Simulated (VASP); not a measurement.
# Lattice of MnS across functionals and dispersion corrections

Aim: relax MnS at several levels and hold each cell against experiment. The levels: LDA, PBEsol, PBE, r2SCAN, PBE + D3(BJ), r2SCAN + rVV10, revPBE + D3(BJ) and PBE + D4. LASPH is on for some levels and off for others; the table marks which. The start is a cell from a database of measured crystal structures.

Program: VASP 6.6.1. Level of theory: LDA, DFT+U (Mn d 4 eV), spin-polarised from a ferromagnetic start (one magnetic atom a cell); plane waves and PAW (Mn_pv, S), in the first sound run; inputs show where later runs differ. Results are calculated unless marked as measured.

**What experiment says.**

For MnS, rock salt (single crystal, x = 0, 300 K), “Single-Crystal and Powder Neutron Diffraction Study of FeXMn1-XS Solid Solutions” (2011, arxiv:1108.4537) gives, by X-ray diffraction: lattice constant a (cubic cell parameter) 5.224 Å.

The database entry behind the starting cell differs from later determinations by our own check (an axis about 0.2 % short against later determinations), so it need not match the best structure at ambient conditions.

## (1) The structure

The structure is cubic, space group Fm-3m (No. 225). The conventional cell has a = 5.209 Å, b = 5.209 Å, c = 5.209 Å, α = 90.00°, β = 90.00°, γ = 90.00°. Mn has 6 S at 2.60 Å nearest. Nearest to S lie 6 Mn at 2.60 Å. Farther neighbours and most contacts between anions are not listed.

## (2) Magnetic order: ferromagnetic

The properties of a magnet depend on its order, so a few collinear patterns are compared first on the cell as listed, beginning with all moments parallel. LDA, the lowest rung, knows the local density alone. A Hubbard U penalises fractional filling of the localised shell, which semilocal functionals favour.

INCAR

```
SYSTEM = MnS
PREC = Accurate
ENCUT = 400
EDIFF = 1E-06
NELM = 100
ISMEAR = -1
SIGMA = 0.05
LREAL = .FALSE.
ALGO = Normal
GGA = CA
NBANDS = 19
ISPIN = 2
MAGMOM = 4 0
LDAU = .TRUE.
LDAUTYPE = 2
LDAUL = 2 -1
LDAUU = 4 0
LDAUJ = 0 0
LDAUPRINT = 1
LASPH = .TRUE.
LMAXMIX = 4
LORBIT = 11
LWAVE = .FALSE.
LCHARG = .FALSE.
KPAR = 4
ISIF = 2
```

POSCAR

```
MnS
1.0
    0.0000000000      2.6045000000      2.6045000000
    2.6045000000      0.0000000000      2.6045000000
    2.6045000000      2.6045000000      0.0000000000
Mn S
1 1
Direct
    0.0000000000      0.0000000000      0.0000000000
    0.5000000000      0.5000000000      0.5000000000
```

KPOINTS

```
Automatic mesh
0
Gamma
7 7 7
0 0 0
```

The projector-augmented-wave data sets are Mn_pv and S (PBE family, release 64).

Command:

```bash
$ mpirun -np 4 vasp_std
```

Output:

```text
[banner, memory and clock lines left out]
running    4 mpi-ranks, on    1 nodes
 distrk:  each k-point on    1 cores,    4 groups
 distr:  one band on    1 cores,    1 groups

 POSCAR found type information on POSCAR MnS
 POSCAR found :  2 types and       2 ions
|                                                                             |
|               ----> ADVICE to this user running VASP <----                  |
|                                                                             |
|     You enforced a specific xc type in the INCAR file but a different       |
|     [... a line on the potential file left out ...]
|     I HOPE YOU KNOW WHAT YOU ARE DOING!                                     |
|                                                                             |

 LDA part: xc-table for (Slater(with rela. corr.)+CA(PZ))
 , standard interpolation
 POSCAR, INCAR and KPOINTS ok, starting setup
 FFT: planning ... GRIDC
 FFT: planning ... GRID_SOFT
 FFT: planning ... GRID
 WAVECAR not read
 entering main loop
       N       E                     dE             d eps       ncg     rms          rms(c)
DAV:   1     0.130677189927E+03    0.13068E+03   -0.91355E+03  1552   0.855E+02
DAV:   2    -0.682004257425E+01   -0.13750E+03   -0.12962E+03  1601   0.258E+02
DAV:   3    -0.132323772009E+02   -0.64123E+01   -0.63567E+01  1771   0.628E+01
DAV:   4    -0.133046321204E+02   -0.72255E-01   -0.72222E-01  1699   0.686E+00
DAV:   5    -0.133057203041E+02   -0.10882E-02   -0.10882E-02  1686   0.864E-01    0.113E+01
DAV:   6    -0.134680682799E+02   -0.16235E+00   -0.70422E+00  1666   0.299E+01    0.126E+01
DAV:   7    -0.137328020931E+02   -0.26473E+00   -0.66339E-01  1607   0.793E+00    0.685E+00
DAV:   8    -0.137490902295E+02   -0.16288E-01   -0.66428E-02  1770   0.232E+00    0.356E+00
DAV:   9    -0.137475157469E+02    0.15745E-02   -0.11906E-02  1710   0.126E+00    0.470E-01
DAV:  10    -0.137478890585E+02   -0.37331E-03   -0.24474E-03  1694   0.612E-01    0.219E-01
DAV:  11    -0.137478997475E+02   -0.10689E-04   -0.19594E-04  1671   0.117E-01    0.916E-02
DAV:  12    -0.137479088968E+02   -0.91494E-05   -0.34531E-05  1682   0.407E-02    0.553E-02
DAV:  13    -0.137479113506E+02   -0.24538E-05   -0.49794E-06  1681   0.214E-02    0.376E-02
DAV:  14    -0.137479142658E+02   -0.29152E-05   -0.25651E-06  1539   0.185E-02    0.534E-03
DAV:  15    -0.137479142754E+02   -0.96302E-08   -0.34322E-07   820   0.410E-03
   1 F= -.13747914E+02 E0= -.13747619E+02  d E =-.589921E-03  mag=     4.9974
```

Elapsed: 11 s, on 4 MPI ranks of AMD EPYC 7R43, shared host; peak memory 0.42 GiB.

The logs omit lines about the potential files and the build; timing stands in the text.

Parts of OUTCAR (step 2):

```text
ion  position               nearest neighbor table
   1  0.000  0.000  0.000-   2 2.60   2 2.60   2 2.60   2 2.60   2 2.60   2 2.60
   2  0.500  0.500  0.500-   1 2.60   1 2.60   1 2.60   1 2.60   1 2.60   1 2.60

  LATTYP: Found a face centered cubic cell.
 ALAT       =     5.2090000000

 Subroutine GETGRP returns: Found 48 space group operations
 (whereof 48 operations were pure point group operations)

The static configuration has the point symmetry O_h .

 Found     20 irreducible k-points:

   k-points           NKPTS =     20   k-points in BZ     NKDIM =     20   number of bands    NBANDS=     19

   dimension x,y,z NGX =    24 NGY =   24 NGZ =   24
   dimension x,y,z NGXF=    48 NGYF=   48 NGZF=   48

   ENCUT  =  400.0 eV  29.40 Ry    5.42 a.u.   6.01  6.01  6.01*2*pi/ulx,y,z

   NELECT =      19.0000    total number of electrons

 k-points in reciprocal lattice and weights: Automatic mesh
   0.00000000  0.00000000  0.00000000       0.003
   0.14285714  0.00000000  0.00000000       0.023
   0.28571429  0.00000000  0.00000000       0.023
   0.42857143  0.00000000  0.00000000       0.023
   0.14285714  0.14285714  0.00000000       0.017
   0.28571429  0.14285714  0.00000000       0.070
   0.42857143  0.14285714  0.00000000       0.070
  -0.42857143  0.14285714  0.00000000       0.070
  -0.28571429  0.14285714  0.00000000       0.070
[...]
-0.42857143  0.42857143  0.14285714       0.070
  -0.28571429  0.42857143  0.14285714       0.070

atom =   1  type =  1  l = 2

 onsite density matrix

spin component  1

  0.9323  0.0000 -0.0000 -0.0000 -0.0000
  0.0000  0.9323 -0.0000  0.0000  0.0000
 -0.0000 -0.0000  0.9547 -0.0000 -0.0000
 -0.0000  0.0000 -0.0000  0.9323  0.0000
 -0.0000  0.0000 -0.0000  0.0000  0.9547

spin component  2

  0.0176 -0.0000  0.0000 -0.0000  0.0000
 -0.0000  0.0176 -0.0000 -0.0000  0.0000
  0.0000 -0.0000  0.0848  0.0000 -0.0000
 -0.0000 -0.0000  0.0000  0.0176 -0.0000
  0.0000  0.0000 -0.0000 -0.0000  0.0848

 occupancies and eigenvectors

  o =  0.0176  v =  0.0000  0.0000  0.0000  0.0000  0.0000  0.0017  0.9996  0.0000 -0.0282  0.0000      0.0000  0.0000  0.0000  0.0000  0.0000  0.0000  0.0000  0.0000  0.0000  0.0000
  o =  0.0176  v =  0.0000  0.0000  0.0000  0.0000  0.0000  0.0015  0.0282 -0.0000  0.9996  0.0000      0.0000  0.0000  0.0000  0.0000  0.0000  0.0000  0.0000  0.0000  0.0000  0.0000
  o =  0.0176  v =  0.0000  0.0000  0.0000  0.0000  0.0000  1.0000 -0.0017 -0.0000 -0.0014 -0.0000      0.0000  0.0000  0.0000  0.0000  0.0000  0.0000  0.0000  0.0000  0.0000  0.0000
  o =  0.0848  v =  0.0000  0.0000  0.0000  0.0000  0.0000  0.0000 -0.0000  0.0345  0.0000  0.9994      0.0000  0.0000  0.0000  0.0000  0.0000  0.0000  0.0000  0.0000  0.0000  0.0000
  o =  0.0848  v =  0.0000  0.0000  0.0000  0.0000  0.0000 -0.0000  0.0000 -0.9994 -0.0000  0.0345      0.0000  0.0000  0.0000  0.0000  0.0000  0.0000  0.0000  0.0000  0.0000  0.0000
  o =  0.9323  v =  1.0000  0.0000  0.0000  0.0000  0.0000  0.0000  0.0000  0.0000  0.0000  0.0000      0.0000  0.0000  0.0000  0.0000  0.0000  0.0000  0.0000  0.0000  0.0000  0.0000
  o =  0.9323  v =  0.0000  0.1444  0.0000  0.9895 -0.0000  0.0000  0.0000  0.0000  0.0000  0.0000      0.0000  0.0000  0.0000  0.0000  0.0000  0.0000  0.0000  0.0000  0.0000  0.0000
  o =  0.9323  v =  0.0000  0.9895 -0.0000 -0.1444 -0.0000  0.0000  0.0000  0.0000  0.0000  0.0000      0.0000  0.0000  0.0000  0.0000  0.0000  0.0000  0.0000  0.0000  0.0000  0.0000
  o =  0.9547  v =  0.0000 -0.0000 -0.9999  0.0000 -0.0101  0.0000  0.0000  0.0000  0.0000  0.0000      0.0000  0.0000  0.0000  0.0000  0.0000  0.0000  0.0000  0.0000  0.0000  0.0000
  o =  0.9547  v =  0.0000  0.0000 -0.0101  0.0000  0.9999  0.0000  0.0000  0.0000  0.0000  0.0000      0.0000  0.0000  0.0000  0.0000  0.0000  0.0000  0.0000  0.0000  0.0000  0.0000

 average (electrostatic) potential at core
       1 -68.2645       2 -84.9537

 E-fermi :   6.3611

 spin component 1
 k-point     1 :       0.0000    0.0000    0.0000
  band No.  band energies     occupation
    ...
      8       1.3747      1.00000
      9       1.3747      1.00000
     10       4.7066      1.00000
     11       4.7066      1.00000
     12       4.7066      1.00000
     13       8.0812      0.00000
     14      14.6853      0.00000
     15      14.6853      0.00000
     16      14.6853      0.00000
     17      16.8121      0.00000
    ...

 k-point     2 :       0.1429    0.0000    0.0000
  band No.  band energies     occupation
    ...
      8       1.4454      1.00000
      9       1.4454      1.00000
     10       3.6178      1.00000
     11       5.0143      1.00000
     12       5.0143      1.00000
     13       9.2168      0.00000
     14      13.4750      0.00000
     15      14.5011      0.00000
     16      14.5011      0.00000
     17      16.1570      0.00000
    ...

 k-point     3 :       0.2857    0.0000    0.0000
  band No.  band energies     occupation
    ...
      8       1.6181      1.00000
      9       1.6182      1.00000
     10       2.6203      1.00000
     11       5.6364      1.00000
     12       5.6364      1.00000
     13       9.8050      0.00000
     14      13.0046      0.00000
     15      13.0046      0.00000
     16      13.5010      0.00000
     17      16.9058      0.00000
    ...

 k-point     4 :       0.4286    0.0000    0.0000
  band No.  band energies     occupation
    ...
      8       1.7634      1.00000
      9       1.7634      1.00000
     10       2.4454      1.00000
     11       6.1259      0.99102
     12       6.1259      0.99102
     13       9.2443      0.00000
     14      11.8822      0.00000
     15      11.8822      0.00000
     16      14.6943      0.00000
     17      17.9162      0.00000
    ...

 k-point     5 :       0.1429    0.1429    0.0000
  band No.  band energies     occupation
    ...
      8       1.3811      1.00000
      9       1.3869      1.00000
     10       4.2056      1.00000
     11       4.5228      1.00000
     12       4.5228      1.00000
     13       9.7560      0.00000
     14      13.3157      0.00000
     15      13.7544      0.00000
     16      14.7213      0.00000
     17      14.7213      0.00000
    ...

 k-point     6 :       0.2857    0.1429    0.0000
  band No.  band energies     occupation
    ...
      8       1.4867      1.00000
      9       1.6198      1.00000
     10       3.0335      1.00000
     11       4.6418      1.00000
     12       5.1592      1.00000
     13      10.6174      0.00000
     14      11.9883      0.00000
     15      12.9018      0.00000
     16      14.3450      0.00000
     17      15.7206      0.00000
    ...

  Total       -0.6907486     -0.6907486     -0.6907486      0.0000000     -0.0000000      0.0000000
  in kB      -31.3204168    -31.3204168    -31.3204168      0.0000000     -0.0000000      0.0000000
  external PRESSURE =     -31.3204168 kB  Pullay stress =       0.0000000 kB

  energy-cutoff  :      400.00
  volume of cell :       35.33
      direct lattice vectors                 reciprocal lattice vectors
     0.000000000  2.604500000  2.604500000    -0.191975427  0.191975427  0.191975427
     2.604500000  0.000000000  2.604500000     0.191975427 -0.191975427  0.191975427
     2.604500000  2.604500000  0.000000000     0.191975427  0.191975427 -0.191975427

 POSITION                                       TOTAL-FORCE (eV/Angst)
 -----------------------------------------------------------------------------------
      0.00000      0.00000      0.00000         0.000000      0.000000     -0.000000
      2.60450      2.60450      2.60450         0.000000     -0.000000      0.000000
 -----------------------------------------------------------------------------------
    total drift:                                0.000000     -0.000000     -0.000000

  FREE ENERGIE OF THE ION-ELECTRON SYSTEM (eV)
  ---------------------------------------------------
  free  energy   TOTEN  =       -13.7479142754 eV

  energy  without entropy=      -13.7473243543  energy(sigma->0) =      -13.74761931

 total charge
# of ion       s       p       d       tot
------------------------------------------
    1        0.230   6.181   4.910  11.321
    2        1.312   2.418   0.000   3.730
--------------------------------------------------
tot          1.542   8.599   4.910  15.051

 magnetization (x)
# of ion       s       p       d       tot
------------------------------------------
    1        0.042   0.033   4.474   4.550
    2        0.020   0.084   0.000   0.104
--------------------------------------------------
tot          0.062   0.117   4.474   4.653

[... 6 further parts left out ...]
```

The gap is read on the k-mesh alone, so it is an upper bound where the band edges lie off the mesh. Direct gaps are counted within one spin. The valence top and the conduction bottom belong to opposite spins. The PAW data sets were made with PBE, though LDA sets exist; this is a small mismatch. At this level the cell is under a tension of 3.1 GPa, so at these settings it is away from equilibrium.

This step gave:

```yaml
scf_cycles: 15
electrons: 19
bands: 19
irreducible_k_points: 20
symmetry_operations: 48
free_energy_toten: -13.75 eV
energy_at_zero_smearing: -13.75 eV
fermi_energy: 6.361 eV
pressure: -3.132 GPa
moment_of_the_cell_from_the_last_line_of_the_log: 4.997 μB
metallic: no
valence_top_at_k: -0.2857, 0.1429, 0
conduction_bottom_at_k: 0.4286, 0.4286, 0
least_direct_gap_on_the_k_mesh_within_one_spin: 2.867 eV
gap_on_the_k_mesh: 0.3441 eV
```

Spin moment in the PAW sphere by atom:

| atom | spin moment in the PAW sphere (μB) |
| --- | --- |
| Mn1 | 4.55 |
| S2 | 0.10 |

The run ends ferromagnetic with a largest moment of 4.55 μB, and the mesh shows a gap of 0.34 eV.

(Part 1 of 6 ends here.)

[Lines on the potential files, build, host, timing and source positions are cut from VASP's logs without a mark.]

[Logs are printed without paths, hosts, clocks, repeated set-up lines and the standing remarks that a program may print on its own settings, such as how far it seeks lower states.]

[Hosts, paths, dates, database ids (printed as entryN), source tags and the programs' standing remarks are cut or masked in the printed files.]

[A measured line is paired with the nearest computed mode of its activity, which favours agreement.]

[In band tables of VASP the shares of atoms and orbitals are scaled to a sum of 1 inside the atoms' spheres.]
